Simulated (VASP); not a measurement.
Input of a VASP 6.6.1 run:

INCAR

```
SYSTEM = Li
PREC = Accurate
ENCUT = 520
EDIFF = 1E-7
ISMEAR = -1
SIGMA = 0.05
LREAL = .False.
LASPH = .True.
NELM = 100
ALGO = Normal
ISIF = 2
LWAVE = .False.
LCHARG = .False.
GGA = CA
NBANDS = 8
```

KPOINTS

```
Automatic mesh
0
Gamma
  11 11 11
  0 0 0
```

Contents of POSCAR:

```
Li
1.0
   -1.7188307657      1.7188307657      1.7188307657
    1.7188307657     -1.7188307657      1.7188307657
    1.7188307657      1.7188307657     -1.7188307657
Li
1
Direct
    0.0000000000      0.0000000000      0.0000000000
```

Potentials or basis: VASP PAW LDA potentials, release 64 (Li_sv).

Run with:

```bash
$ cat potpaw_LDA.64/Li_sv/POTCAR > POTCAR
$ mpirun -np 1 vasp_std > vasp.out
```

(1) What does it give for the band gap on the k mesh?

Results:

(1) none (metal or under the smearing width).

Timing: the LDA single point behind this needed 5.3 s of wall time on one MPI rank of AMD EPYC 7R13 (Zen 3). The host was shared with other jobs, which can slow a run.
